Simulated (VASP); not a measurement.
# Ta3Sb (Pm-3n) in VASP: single point with r2SCAN

Aim: the single point of Ta3Sb with r2SCAN.

All numbers are computed with VASP 6.6.1; they aren't measurements. Logs are shortened: lines on timing, memory, paths and dates and some standing lists are left out, and cuts for length are marked.

## (1) The cell of the first run

The structure is cubic, space group Pm-3n (No. 223). The conventional cell has a = 5.270 Å, b = 5.270 Å, c = 5.270 Å, α = 90.00°, β = 90.00°, γ = 90.00°. Within 3.5 Å of Ta (site symmetry -4m2) lie 10 Ta at 2.63 to 3.23 Å and 4 Sb at 2.95 Å. Sb (site symmetry m-3) has 12 Ta at 2.95 Å within 3.9 Å.

## (2) Single point, r2SCAN

The input, POSCAR:

```
Ta3Sb
1.0
    5.2698240466      0.0000000000      0.0000000000
    0.0000000000      5.2698240466      0.0000000000
    0.0000000000      0.0000000000      5.2698240466
Ta Sb
6 2
Direct
    0.2500000000      0.0000000000      0.5000000000
    0.7500000000      0.0000000000      0.5000000000
    0.0000000000      0.5000000000      0.2500000000
    0.0000000000      0.5000000000      0.7500000000
    0.5000000000      0.7500000000      0.0000000000
    0.5000000000      0.2500000000      0.0000000000
    0.0000000000      0.0000000000      0.0000000000
    0.5000000000      0.5000000000      0.5000000000
```

The input, INCAR.step1:

```
SYSTEM = Ta3Sb
PREC = Accurate
ENCUT = 520
ISMEAR = 0
SIGMA = 0.1
LREAL = .FALSE.
LASPH = .TRUE.
NELM = 100
NBANDS = 48
GGA = PE
ALGO = Normal
EDIFF = 1E-4
LWAVE = .TRUE.
LCHARG = .FALSE.
```

The input, INCAR.step2:

```
SYSTEM = Ta3Sb
PREC = Accurate
ENCUT = 520
EDIFF = 1E-6
ISMEAR = 0
SIGMA = 0.1
LREAL = .FALSE.
LASPH = .TRUE.
NELM = 100
ALGO = Normal
ISIF = 2
LWAVE = .FALSE.
LCHARG = .TRUE.
METAGGA = R2SCAN
LMIXTAU = .TRUE.
LELF = .TRUE.
LVHAR = .TRUE.
NBANDS = 48
ISTART = 1
```

The input, KPOINTS:

```
Automatic mesh
0
G
  8 8 8
  0 0 0
```

Potentials or basis: VASP PAW PBE potentials, release 64 (Ta_pv, Sb).

The run is started by

```sh
> cat potpaw_PBE.64/Ta_pv/POTCAR potpaw_PBE.64/Sb/POTCAR > POTCAR
> cp INCAR.step1 INCAR
> mpirun -np 1 vasp_std > vasp.out
> cp INCAR.step2 INCAR
> mpirun -np 1 vasp_std > vasp.out
```

OUTCAR:

```text
SYSTEM = Ta3Sb
   PREC = Accurate
   ENCUT = 520
   EDIFF = 1E-6
   ISMEAR = 0
   LREAL = .FALSE.
   LASPH = .TRUE.
   NELM = 100
   ISIF = 2
   METAGGA = R2SCAN
   ISTART = 1

 ion  position               nearest neighbor table
   1  0.250  0.000  0.500-   2 2.63   2 2.63   8 2.95   7 2.95   8 2.95   7 2.95   4 3.23   5 3.23
                             6 3.23   5 3.23   3 3.23   4 3.23   6 3.23   3 3.23
   2  0.750  0.000  0.500-   1 2.63   1 2.63   8 2.95   7 2.95   8 2.95   7 2.95   4 3.23   5 3.23
                             6 3.23   5 3.23   3 3.23   4 3.23   6 3.23   3 3.23
   3  0.000  0.500  0.250-   4 2.63   4 2.63   8 2.95   7 2.95   7 2.95   8 2.95   1 3.23   5 3.23
                             1 3.23   2 3.23   6 3.23   5 3.23   6 3.23   2 3.23
   4  0.000  0.500  0.750-   3 2.63   3 2.63   8 2.95   7 2.95   7 2.95   8 2.95   1 3.23   5 3.23
                             1 3.23   2 3.23   6 3.23   5 3.23   6 3.23   2 3.23
   5  0.500  0.750  0.000-   6 2.63   6 2.63   8 2.95   8 2.95   7 2.95   7 2.95   3 3.23   1 3.23
                             2 3.23   4 3.23   1 3.23   3 3.23   4 3.23   2 3.23
   6  0.500  0.250  0.000-   5 2.63   5 2.63   8 2.95   8 2.95   7 2.95   7 2.95   3 3.23   1 3.23
                             2 3.23   4 3.23   1 3.23   3 3.23   4 3.23   2 3.23
   7  0.000  0.000  0.000-   1 2.95   2 2.95   3 2.95   4 2.95   5 2.95   6 2.95   1 2.95   2 2.95
                             3 2.95   4 2.95   5 2.95   6 2.95
   8  0.500  0.500  0.500-   1 2.95   2 2.95   3 2.95   4 2.95   5 2.95   6 2.95   5 2.95   6 2.95
                             1 2.95   2 2.95   3 2.95   4 2.95

  LATTYP: Found a simple cubic cell.
 ALAT       =     5.2698240466

  Lattice vectors:

 A1 = (   5.2698240466,   0.0000000000,   0.0000000000)
 A2 = (   0.0000000000,   5.2698240466,   0.0000000000)
 A3 = (   0.0000000000,   0.0000000000,   5.2698240466)

Analysis of symmetry for initial positions (statically):
=====================================================================
 Subroutine PRICEL returns:
 Original cell was already a primitive cell.

 Routine SETGRP: Setting up the symmetry group for a
 simple cubic supercell.

 Subroutine GETGRP returns: Found 48 space group operations
 (whereof 24 operations were pure point group operations)
 out of a pool of 48 trial point group operations.

The static configuration has the point symmetry T_h .
 The point group associated with its full space group is O_h .

Analysis of symmetry for dynamics (positions and initial velocities):
=====================================================================
 Subroutine PRICEL returns:
 Original cell was already a primitive cell.

 Routine SETGRP: Setting up the symmetry group for a
 simple cubic supercell.

[... 129 lines left out ...]
   NUPDOWN=      -1.0000    fix difference up-down
   EMIN   =  10.00;   EMAX   =-10.00  energy-range for DOS
   EFERMI =   0.00;   METHOD = LEGACY
   ISMEAR =     0;   SIGMA  =   0.10  broadening in eV -4-tet -1-fermi 0-gaus
   EFERMI_NEDOS =   21; number of points for ismear=-14 and -15
   IALGO  =     38    algorithm
   IMIX   =      4    mixing-type and parameters
     AMIX     =   0.40;   BMIX     =  1.00
     AMIX_MAG =   1.60;   BMIX_MAG =  1.00
  volume/ion in A,a.u.               =      18.29       123.45
  Fermi-wavevector in a.u.,A,eV,Ry     =   1.315881  2.486654 23.559066  1.731543
  Thomas-Fermi vector in A             =   2.446032
   LORBIT       =      0    0 simple, 1 ext, 2 COOP (PROOUT), +10 PAW based schemes
   METAGGA = R2SCAN    functional components
   LHFCALC =     F    Hartree Fock is set to
   AEXX    =    0.0000 exact exchange contribution
   IVDW    =     0    specifies the selected vdW correction
   LEPSILON=     F    determine dielectric tensor
   LRPA    =     F    only Hartree local field effects (RPA)
 non-spin polarized calculation
 Gauss-broadening in eV      SIGMA  =   0.10
  energy-cutoff  :      520.00
  volume of cell :      146.35
 maximum number of plane-waves:      3956
 NGX is ok and might be reduce to    40
   NGX = 19   NGY = 19   NGZ = 19

 number of electron      75.9999985 magnetization

 Free energy of the ion-electron system (eV)
  ---------------------------------------------------
  ext. energy  EPLUGINS =         0.00000000
  ---------------------------------------------------
  free energy    TOTEN  =      -344.12402149 eV

  energy without entropy =     -344.10755082  energy(sigma->0) =     -344.11578616

 E-fermi :   7.7430     XC(G=0): -13.4288

 val. band max:        7.7311410314   @ k =   0.5000   0.3750   0.3750
 cond. band min:       7.7978815059   @ k =   0.5000   0.5000   0.3750
 fundamental gap:      0.0667404745
 Fermi energy:         7.7429515696

 k-point     1 :       0.0000    0.0000    0.0000
  band No.  band energies     occupation
      1     -28.4021      2.00000
      2     -28.4021      2.00000
      3     -28.2694      2.00000
      4     -27.8216      2.00000
      5     -27.8216      2.00000
      6     -27.8216      2.00000
[... 1213 lines left out ...]
     47      10.9423      0.00000
     48      11.3149      0.00000

 [... further k-points ...]

------------------------ aborting loop because EDIFF is reached ----------------------------------------

  FORCE on cell =-STRESS in cart. coord.  units (eV):
  Direction    XX          YY          ZZ          XY          YZ          ZX
  --------------------------------------------------------------------------------------
  -------------------------------------------------------------------------------------
  Total        0.6094651      0.6094651      0.6094651      0.0000000      0.0000000      0.0000000
  in kB        6.6722316      6.6722316      6.6722316      0.0000000      0.0000000      0.0000000
  external PRESSURE =       6.6722316 kB  Pullay stress =       0.0000000 kB

 VOLUME and BASIS-vectors are now :
 -----------------------------------------------------------------------------
  energy-cutoff  :      520.00
  volume of cell :      146.35
      direct lattice vectors                 reciprocal lattice vectors
     5.269824047  0.000000000  0.000000000     0.189759656  0.000000000  0.000000000
     0.000000000  5.269824047  0.000000000     0.000000000  0.189759656  0.000000000
     0.000000000  0.000000000  5.269824047     0.000000000  0.000000000  0.189759656

 POSITION                                       TOTAL-FORCE (eV/Angst)
 -----------------------------------------------------------------------------------
      1.31746      0.00000      2.63491         0.000000     -0.000000      0.000000
      3.95237      0.00000      2.63491        -0.000000     -0.000000     -0.000000
      0.00000      2.63491      1.31746         0.000000      0.000000      0.000000
      0.00000      2.63491      3.95237         0.000000     -0.000000      0.000000
      2.63491      3.95237      0.00000         0.000000      0.000000      0.000000
      2.63491      1.31746      0.00000        -0.000000     -0.000000     -0.000000
      0.00000      0.00000      0.00000         0.000000      0.000000      0.000000
      2.63491      2.63491      2.63491         0.000000      0.000000      0.000000
 -----------------------------------------------------------------------------------
    total drift:                               -0.000000     -0.000000      0.000000

  FREE ENERGIE OF THE ION-ELECTRON SYSTEM (eV)
  ---------------------------------------------------
  free  energy   TOTEN  =      -344.1240214931 eV

  energy  without entropy=     -344.1075508215  energy(sigma->0) =     -344.11578616
```

OUTCAR.step1:

```text
SYSTEM = Ta3Sb
   PREC = Accurate
   ENCUT = 520
   ISMEAR = 0
   LREAL = .FALSE.
   LASPH = .TRUE.
[... 1479 lines left out ...]
      2.63491      1.31746      0.00000        -0.000000     -0.000000     -0.000000
      0.00000      0.00000      0.00000         0.000000      0.000000     -0.000000
      2.63491      2.63491      2.63491         0.000000      0.000000     -0.000000
 -----------------------------------------------------------------------------------
    total drift:                               -0.000000     -0.000000      0.000000

  FREE ENERGIE OF THE ION-ELECTRON SYSTEM (eV)
  ---------------------------------------------------
  free  energy   TOTEN  =       -79.8816631461 eV

  energy  without entropy=      -79.8640964329  energy(sigma->0) =      -79.87287979
```

OSZICAR.step1:

```text
N       E                     dE             d eps       ncg     rms          rms(c)
DAV:   1     0.764232962618E+03    0.76423E+03   -0.39579E+04  3368   0.157E+03
DAV:   2    -0.421532246051E+02   -0.80639E+03   -0.78553E+03  3672   0.465E+02
DAV:   3    -0.814683396680E+02   -0.39315E+02   -0.37700E+02  4216   0.898E+01
DAV:   4    -0.825949361415E+02   -0.11266E+01   -0.11154E+01  4176   0.148E+01
DAV:   5    -0.826249533624E+02   -0.30017E-01   -0.29985E-01  4336   0.236E+00    0.340E+01
DAV:   6    -0.805501507111E+02    0.20748E+01   -0.25547E+00  4024   0.892E+00    0.170E+01
DAV:   7    -0.798924265489E+02    0.65772E+00   -0.19175E+00  3928   0.745E+00    0.130E+00
DAV:   8    -0.798818218713E+02    0.10605E-01   -0.87207E-02  4152   0.135E+00    0.520E-01
DAV:   9    -0.798816421286E+02    0.17974E-03   -0.42951E-03  4136   0.292E-01    0.218E-01
DAV:  10    -0.798816631461E+02   -0.21017E-04   -0.33162E-04  3464   0.937E-02
   1 F= -.79881663E+02 E0= -.79872880E+02  d E =-.175667E-01
```

Run time: 10 min. Hardware: 1 thread of Intel Xeon Platinum 8559C (Emerald Rapids), shared host; peak memory 0.37 GiB.

What came out:

```yaml
Free_energy: -344.1240 eV
Pressure: 0.7 GPa
Band_gap_on_the_k_mesh: zero (bands 38 and 39 overlap by 0.61 eV)
```

Caveat: the PAW data sets were made with another functional, which shifts forces and pressure a little; spin-orbit coupling is left out, which moves the levels of the heavy elements.

The gap in the log of VASP goes by the Fermi energy; the results here count the filled bands.